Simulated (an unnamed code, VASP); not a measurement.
## AgI: VASP beside the unnamed code

Wanted: the spread between two codes on one cell, functional and k mesh. The cell comes out of the VASP series on this material, whose earlier steps may have relaxed, scaled or displaced it; both programs get it as it stands.

Calculated with the unnamed code; plane waves, with VASP 6.6.1 beside it; relaxation of cell and atoms at LDA.

## 1. The structure

The structure is cubic, space group F-43m (No. 216). The conventional cell has a = 6.352 Å, b = 6.352 Å, c = 6.352 Å, α = 90.00°, β = 90.00°, γ = 90.00°. Nearest to I lie 4 Ag at 2.75 Å. Nearest to Ag lie 4 I at 2.75 Å. Farther neighbours and most contacts between anions are not listed.

As a file:

```cif
data_structure
_symmetry_space_group_name_H-M 'F-43m'
_symmetry_Int_Tables_number 216
_cell_length_a 6.3515
_cell_length_b 6.3515
_cell_length_c 6.3515
_cell_angle_alpha 90.000
_cell_angle_beta 90.000
_cell_angle_gamma 90.000
_cell_volume 256.23
loop_
_atom_site_label
_atom_site_type_symbol
_atom_site_symmetry_multiplicity
_atom_site_Wyckoff_symbol
_atom_site_fract_x
_atom_site_fract_y
_atom_site_fract_z
_atom_site_occupancy
I1 I 4 c 0.25000 0.25000 0.25000 1
Ag1 Ag 4 a 0.00000 0.00000 0.00000 1
```

## 2. VASP: relaxation of cell and atoms, LDA

The relaxed volume is the usual yardstick between codes: its relative difference is about their pressure difference at one cell divided by the bulk modulus.

Lines of VASP's logs that name or quote its potential files are left out.

Input file INCAR:

```
SYSTEM = AgI
PREC = Accurate
ENCUT = 450
EDIFF = 1E-06
NELM = 100
ISMEAR = 0
SIGMA = 0.03
LREAL = .FALSE.
ALGO = Normal
GGA = CA
NBANDS = 15
LORBIT = 11
LWAVE = .FALSE.
LCHARG = .FALSE.
KPAR = 4
IBRION = 2
NSW = 50
ISIF = 3
EDIFFG = -0.01
```

Input file POSCAR:

```
AgI
1.0
    0.0000000000      3.1757649044      3.1757649044
    3.1757649044      0.0000000000      3.1757649044
    3.1757649044      3.1757649044      0.0000000000
I Ag
1 1
Direct
    0.7500000000      0.7500000000      0.7500000000
    0.0000000000      0.0000000000      0.0000000000
```

Input file KPOINTS:

```
Automatic mesh
0
Gamma
6 6 6
0 0 0
```

The projector-augmented-wave data sets are I and Ag (LDA family, release 64).

On the command line:

```bash
$ mpirun -np 4 vasp_std
```

Numbers of over 12 decimals in the logs are rounded to 6 here.

The program printed:

```text
[banner, memory and clock lines left out]
running    4 mpi-ranks, on    1 nodes
 distrk:  each k-point on    1 cores,    4 groups
 distr:  one band on    1 cores,    1 groups

 POSCAR found type information on POSCAR I Ag
 POSCAR found :  2 types and       2 ions
 LDA part: xc-table for (Slater(with rela. corr.)+CA(PZ))
 , standard interpolation
 POSCAR, INCAR and KPOINTS ok, starting setup
 FFT: planning ... GRIDC
 FFT: planning ... GRID_SOFT
 FFT: planning ... GRID
 WAVECAR not read
 entering main loop
       N       E                     dE             d eps       ncg     rms          rms(c)
DAV:   1     0.862563600031E+02    0.86256E+02   -0.71920E+03   480   0.899E+02
DAV:   2    -0.303670855872E+01   -0.89293E+02   -0.83605E+02   550   0.196E+02
DAV:   3    -0.619817276254E+01   -0.31615E+01   -0.31541E+01   627   0.385E+01
DAV:   4    -0.624477608259E+01   -0.46603E-01   -0.46600E-01   670   0.454E+00
DAV:   5    -0.624496546358E+01   -0.18938E-03   -0.18938E-03   655   0.248E-01    0.629E+00
DAV:   6    -0.613052657452E+01    0.11444E+00   -0.35815E-01   529   0.840E+00    0.460E+00
DAV:   7    -0.612411616446E+01    0.64104E-02   -0.35428E-02   557   0.129E+00    0.197E+00
DAV:   8    -0.612171344316E+01    0.24027E-02   -0.15652E-03   578   0.319E-01    0.179E-01
DAV:   9    -0.612167098620E+01    0.42457E-04   -0.19904E-04   615   0.185E-01    0.415E-02
DAV:  10    -0.612167658152E+01   -0.55953E-05   -0.10330E-05   585   0.286E-02    0.192E-02
DAV:  11    -0.612167904602E+01   -0.24645E-05   -0.18274E-06   511   0.977E-03    0.257E-03
DAV:  12    -0.612167898105E+01    0.64967E-07   -0.30957E-07   345   0.640E-03
   1 F= -.61216790E+01 E0= -.61216790E+01  d E =-.612168E+01
 curvature:   0.00 expect dE= 0.000E+00 dE for cont linesearch  0.000E+00
 trial: gam= 0.00000 g(F)=  0.618E-48 g(S)=  0.109E-04 ort = 0.000E+00 (trialstep = 0.100E+01)
 search vector abs. value=  0.109E-04
 reached required accuracy - stopping structural energy minimisation
```

OUTCAR, selected parts (step 2):

```text
ion  position               nearest neighbor table
   1  0.750  0.750  0.750-   2 2.75   2 2.75   2 2.75   2 2.75
   2  0.000  0.000  0.000-   1 2.75   1 2.75   1 2.75   1 2.75

  LATTYP: Found a face centered cubic cell.
 ALAT       =     6.3515298088

 Subroutine GETGRP returns: Found 24 space group operations
 (whereof 24 operations were pure point group operations)

The static configuration has the point symmetry T_d .

 Found     16 irreducible k-points:

   k-points           NKPTS =     16   k-points in BZ     NKDIM =     16   number of bands    NBANDS=     15

   dimension x,y,z NGX =    32 NGY =   32 NGZ =   32
   dimension x,y,z NGXF=    64 NGYF=   64 NGZF=   64

   ENCUT  =  450.0 eV  33.07 Ry    5.75 a.u.   7.77  7.77  7.77*2*pi/ulx,y,z

   NELECT =      18.0000    total number of electrons

 k-points in reciprocal lattice and weights: Automatic mesh
   0.00000000  0.00000000  0.00000000       0.005
   0.16666667  0.00000000  0.00000000       0.037
   0.33333333  0.00000000  0.00000000       0.037
   0.50000000  0.00000000  0.00000000       0.019
   0.16666667  0.16666667  0.00000000       0.028
   0.33333333  0.16666667  0.00000000       0.111
   0.50000000  0.16666667  0.00000000       0.111
  -0.33333333  0.16666667  0.00000000       0.111
  -0.16666667  0.16666667  0.00000000       0.056
[...]
-0.33333333  0.33333333  0.16666667       0.111
  -0.33333333  0.50000000  0.16666667       0.056

 average (electrostatic) potential at core
       1 -92.9210       2 -74.6186

 E-fermi :   3.8928

 k-point     1 :       0.0000    0.0000    0.0000
  band No.  band energies     occupation
    ...
      5       0.2585      2.00000
      6       0.2585      2.00000
      7       3.6952      2.00000
      8       3.6952      2.00000
      9       3.6952      2.00000
     10       4.7868      0.00000
     11       9.2083      0.00000
     12       9.2083      0.00000
     13       9.2083      0.00000
     14      12.3972      0.00000
    ...

 k-point     2 :       0.1667    0.0000    0.0000
  band No.  band energies     occupation
    ...
      5       0.2516      2.00000
      6       0.2516      2.00000
      7       2.5128      2.00000
      8       3.4773      2.00000
      9       3.4773      2.00000
     10       5.7556      0.00000
     11       8.9630      0.00000
     12       9.5134      0.00000
     13       9.5134      0.00000
     14      12.9111      0.00000
    ...

 k-point     3 :       0.3333    0.0000    0.0000
  band No.  band energies     occupation
    ...
      5       0.2657      2.00000
      6       0.2657      2.00000
      7       1.1001      2.00000
      8       3.0653      2.00000
      9       3.0653      2.00000
     10       6.2338      0.00000
     11       9.7692      0.00000
     12       9.7692      0.00000
     13       9.8526      0.00000
     14      12.5464      0.00000
    ...

  Total       -0.0122914     -0.0122914     -0.0122914     -0.0000000     -0.0000000      0.0000000
  in kB       -0.3074229     -0.3074229     -0.3074229     -0.0000000     -0.0000000      0.0000000
  external PRESSURE =      -0.3074229 kB  Pullay stress =       0.0000000 kB

  energy-cutoff  :      450.00
  volume of cell :       64.06
      direct lattice vectors                 reciprocal lattice vectors
     0.000000000  3.175764904  3.175764904    -0.157442385  0.157442385  0.157442385
     3.175764904  0.000000000  3.175764904     0.157442385 -0.157442385  0.157442385
     3.175764904  3.175764904  0.000000000     0.157442385  0.157442385 -0.157442385

 POSITION                                       TOTAL-FORCE (eV/Angst)
 -----------------------------------------------------------------------------------
      4.76365      4.76365      4.76365        -0.000000     -0.000000      0.000000
      0.00000      0.00000      0.00000         0.000000      0.000000     -0.000000
 -----------------------------------------------------------------------------------
    total drift:                               -0.000000     -0.000000     -0.000000

  FREE ENERGIE OF THE ION-ELECTRON SYSTEM (eV)
  ---------------------------------------------------
  free  energy   TOTEN  =        -6.1216789811 eV

  energy  without entropy=       -6.1216789811  energy(sigma->0) =       -6.12167898

 reached required accuracy - stopping structural energy minimisation

 total charge
# of ion       s       p       d       tot
------------------------------------------
    1        1.502   2.756   0.044   4.302
    2        0.339   0.269   9.276   9.884
--------------------------------------------------
tot          1.840   3.026   9.319  14.185

[... 3 further parts left out ...]
```

CONTCAR:

```
AgI
   1.00000000000000
     0.0000000000000000    3.1757649043999998    3.1757649043999998
     3.1757649043999998    0.0000000000000000    3.1757649043999998
     3.1757649043999998    3.1757649043999998    0.0000000000000000
  I               Ag
     1     1
Direct
     0.7500000000000000    0.7500000000000000    0.7500000000000000
     0.0000000000000000    0.0000000000000000    0.0000000000000000
```

## 3. The unnamed code: relaxation of cell and atoms, LDA

The unnamed code runs on its default PAW (the set named soft_2) files.

The same cell, functional (in two slightly different forms), mesh and smearing now go to the unnamed code, which takes its cutoff from its data sets.

Input file input.yaml:

```yaml
crystal:
  lattice:
    - [0.0, 3.1757649044, 3.1757649044]
    - [3.1757649044, 0.0, 3.1757649044]
    - [3.1757649044, 3.1757649044, 0.0]
  atoms:
    - { symbol: I, position: [0.75, 0.75, 0.75] }
    - { symbol: Ag, position: [0.0, 0.0, 0.0] }
hamiltonian:
  xc: lda
  pseudopotentials: { kind: paw }
kpoints:
  mp_grid: { grid: [6, 6, 6] }
scf:
  occupations: { method: gaussian, width: 0.03 }
relax:
  f_tol: 0.01
  max_steps: 60
  cell: { stress_tol: 0.05 }
output:
  forces: true
  stress: true
```

On the command line:

```bash
$ dft run input.yaml --threads 4 --pin off --max-ram 9216MiB --backend cpu --events-out ev --progress --plain --runs-dir out
```

The program printed:

```text
Engine: dft, x86_64-unknown-linux-gnu
Pseudopotentials: kind: paw
Pseudopotential: I, paw, valence charge 17, recommended cutoff 420 eV (normal), I.paw
Pseudopotential: Ag, paw, valence charge 19, recommended cutoff 420 eV (normal), Ag.paw
Functional definition: SPW92
  exchange = slater_x
  correlation = pw_c
Crystal: 2 atoms, lattice volume = 64.058 Å³
Basis set: ecut = 420 eV, 1243 PW (Γ)
Bands: 22, of which v1, the nominal top of the filled ones, is band 18 counted from 1 (17 counted from 0)
Symmetry: 24 space group operations
Space group: F-43m (ITA 216), of the structure as read, at distance tolerance 4.0e-5 Å
k-points: 16 of 216 (time reversal used)
Non-local potential: I, projectors of the file, l = 0: 2, l = 1: 2, l = 2: 2, l = 3: 2
Non-local potential: Ag, projectors of the file, l = 0: 3, l = 1: 2, l = 2: 2, l = 3: 1
PAW form: soft (Blöchl's): semilocal exchange-correlation on the pseudo side does not see the compensation charge
PAW frozen core: I, regenerated for the run's functional, and the local potential with it (the file was generated under x = pbe(κ = 0.804, μ = 0.219515), c = pbe(β = 0.066725))
PAW frozen core: Ag, regenerated for the run's functional, and the local potential with it (the file was generated under x = pbe(κ = 0.804, μ = 0.219515), c = pbe(β = 0.066725))
PAW one-centre angular grid: I, 590 points (default); XC on 64 Gauss nodes
PAW one-centre angular grid: Ag, 590 points (default); XC on 64 Gauss nodes
Initial density: superposition of atomic densities (neutral atoms: chi_scale 0, normalization atom), corrected by the library's trained network
Initial wavefunctions: pseudopotential atomic-orbital guess
Functional: x = slater, c = lda
SCF iter   1: F=—  HF=-14814.314997 eV  |F-HF|=—  |Δ(HF+E_count)|=         —  Δρ=7.35e-3  dr2=2.64e-2  ethr=1.77e-3  ⟨swp⟩=6.7  Hψ=1748  notcnv=0
preconditioner: auto → none  [insulator: Δε(μ)=0.982 eV  Ē_g=9.750 eV  σ=0.030 eV  W_gap=1.00  n_scr=14 (ndim 8)  ℏωp=19.7 eV  f_vac=0.195  D(μ)=0.00/eV (n_scr^D=0)  ε∞_Penn≈5.1]
SCF iter   2: F=—  HF=-14814.308583 eV  |F-HF|=—  |Δ(HF+E_count)|=   6.41e-3  Δρ=3.63e-3  dr2=5.61e-3  ethr=7.33e-5  ⟨swp⟩=2.8  Hψ=831  notcnv=0
SCF iter   3: F=—  HF=-14814.307211 eV  |F-HF|=—  |Δ(HF+E_count)|=   1.37e-3  Δρ=1.63e-3  dr2=7.46e-4  ethr=1.56e-5  ⟨swp⟩=2.0  Hψ=652  notcnv=0
SCF iter   4: F=—  HF=-14814.307108 eV  |F-HF|=—  |Δ(HF+E_count)|=   1.04e-4  Δρ=5.08e-4  dr2=7.03e-5  ethr=2.07e-6  ⟨swp⟩=2.1  Hψ=410  notcnv=0
SCF iter   5: F=—  HF=-14814.307120 eV  |F-HF|=—  |Δ(HF+E_count)|=   1.24e-5  Δρ=5.31e-5  dr2=1.31e-6  ethr=1.95e-7  ⟨swp⟩=1.9  Hψ=514  notcnv=0
SCF iter   6: F=—  HF=-14814.307120 eV  |F-HF|=—  |Δ(HF+E_count)|=   1.15e-7  Δρ=1.41e-5  dr2=1.10e-7  ethr=3.65e-9  ⟨swp⟩=2.0  Hψ=479  notcnv=0
SCF iter   7: F=-14814.307120 eV  HF=-14814.307120 eV  |F-HF|=9.91e-9  |Δ(HF+E_count)|=   2.60e-8  Δρ=4.35e-6  dr2=1.20e-8  ethr=2.78e-10  ⟨swp⟩=4.3  Hψ=1142  notcnv=0
SCF 1 converged in 7 iterations: F = -14814.307120 eV  dr2 = 1.20e-8
  greatest PAW one-centre occupation: 1.002 electrons in one spin orbital (limit 2), on the Ag atom at site 1 (counted from 0), in its partial waves of l = 0
relax step   1: F+E_penalty+E_count = -14814.30711976 eV  Δ(F+E_penalty+E_count) = +0.000e0 eV  max|allowed force component| = 5.089e-17 eV/Å  Δτ_max = 0.0000 Å  P = -0.052 GPa  Ω = 64.058 Å³  (7 SCF iters, dr2 threshold 1.00e-7 eV, accepted)
[...]
relax step   2: F+E_penalty+E_count = -14814.30714988 eV  Δ(F+E_penalty+E_count) = -3.012e-5 eV  max|allowed force component| = 1.041e-17 eV/Å  Δτ_max = 0.0000 Å  P = +0.023 GPa  Ω = 63.943 Å³  energy of the carried Pulay correction = +1.961e-5 eV  (5 SCF iters, dr2 threshold 6.72e-9 eV, accepted)
[...]
relax step   3: F+E_penalty+E_count = -14814.30712661 eV  Δ(F+E_penalty+E_count) = +2.327e-5 eV  max|allowed force component| = 3.578e-18 eV/Å  Δτ_max = 0.0000 Å  P = +0.023 GPa  Ω = 63.943 Å³  stress off target by 2.29e-2 GPa  SCF on the basis re-selected at this cell (its energy is not comparable with the rows above)  (4 SCF iters)
basis re-selected at this cell: Δ(F+E_penalty+E_count) = +2.327e-5 eV, ΔP = +0.000 GPa vs the last step (what re-selecting the basis moved, of the pressure what is left beyond the Pulay correction that the steps carried, after the strain that the cell walked since its last selection, with what the two solves' SCF thresholds leave and, on support functions, any second-order correction that the steps lacked; it is no m [...]
SCF converged after 4 iterations
Free energy (F): -14814.307127 eV
Harris-Foulkes:  -14814.307127 eV  (|F-HF|=5.46e-12)
Internal energy: -14814.307127 eV  (E = F + TS)
E sigma→0 (E₀):  -14814.307127 eV
Fermi energy:    8.070188 eV
--- Per-component energies (eV) ---
  E_band       = -763.320352
  E_kinetic    = 718.911700
  E_local      = -5368.017775  (includes V_loc(G=0)·N_el)
  E_nonlocal   = 3.285522
  E_hartree    = 2540.755374
  E_xc         = -310.120023
  E_vxc        = -362.185339  (∫ρ·V_xc dr)
  E_paw        = -8432.820189  (= ΣΔE_a)
  E_vpaw       = -836.825539  (= ΣTr[D̂ρ^β])
  E_aug_tail   = 0.000338  (compensation charges beyond the density's cutoff)
  E_ewald      = -3967.808096
  E_core_change = 1.506023  (= ΣΔE_core)
  E_smearing   = -0.000000  (= −TS)
  E_closure    = -0.000000  (closes the sum)
  Σ components = -14814.307127   (vs F -14814.307127, Δ=0.00e0)
--- Forces (eV/Å), atoms counted from 1 ---
  atom   1  I      0.00000000    -0.00000000    -0.00000000
  atom   2  Ag    -0.00000000    -0.00000000    -0.00000000
  max |Σ_I F_I| component: 1.99e-17 eV/Å
--- Stress (GPa, compression-positive) ---
        0.022895      -0.000000      -0.000000
       -0.000000       0.022895       0.000000
       -0.000000       0.000000       0.022895
  P = ⅓ Tr σ = 0.0229 GPa (0.229 kbar)
--- Relaxed structure (2 steps of the walk, 2 accepted, 1 SCFs on fresh bases) ---
  F+E_penalty+E_count = -14814.30712661 eV   max|allowed force component| = 3.578e-18 eV/Å   (the final SCF, on the basis selected at the relaxed cell)
  cell:  # Å, volume = 63.9428 Å³
    - [0, 3.173855, 3.173855]
    - [3.173855, 0, 3.173855]
    - [3.173855, 3.173855, 0]
  atoms:
    - { symbol: I, position: [0.750000, 0.750000, 0.750000] }
    - { symbol: Ag, position: [0, 0, 0] }
```

Elapsed: 1.9 s, on 4 threads of Intel Xeon Platinum 8488C (Sapphire Rapids), shared host; peak memory 0.42 GiB.

## 4. Comparison

Known differences besides the PAW data sets themselves: the two LDA forms differ slightly; both relaxations stop at a tolerance, which leaves soft axes loose, and VASP keeps its plane-wave basis; the data sets hold 36 valence electrons in the unnamed code (default PAW (the set named soft_2) files) and 18 in VASP; the cutoff is 420 eV in the unnamed code and 450 eV in VASP; the unnamed code makes its cores anew for this functional, VASP keeps those of its LDA data sets; the unnamed code adds a Pulay correction to the stress that steers its cell, VASP none. Total energies have different zeros and are not compared.

Both answers:

```tsv
quantity	unnamed code	VASP	difference
volume (Å³)	63.94	64.06	-0.18 %
edge a after relaxation, in the typed setting (Å)	4.489	4.491	-0.06 %
```

The walks stopped with 0.02 GPa left in the unnamed code and -0.03 GPa in VASP; each walk ends within a tolerance, so the volume difference is uncertain by about these residues over the bulk modulus, most in soft cells.

## 5. What came out

```json
{
  "difference in volume (relaxation of cell and atoms, LDA)": "-0.18 %"
}
```

The difference in volume is -0.18 % (relaxation of cell and atoms, LDA), within the 1.2 % picked in this series as the mark of a large difference, as far as the stopping tolerances let one tell. Differences of this kind measure data sets and numerical settings, not the functional's error against experiment.

[Lines on the potential files, build, host, timing and source positions are cut from VASP's logs without a mark.]

[Logs are printed without paths, hosts, clocks, repeated set-up lines and the standing remarks that a program may print on its own settings, such as how far it seeks lower states.]

[Hosts, paths, dates, database ids (printed as entryN), source tags and the programs' standing remarks are cut or masked in the printed files.]
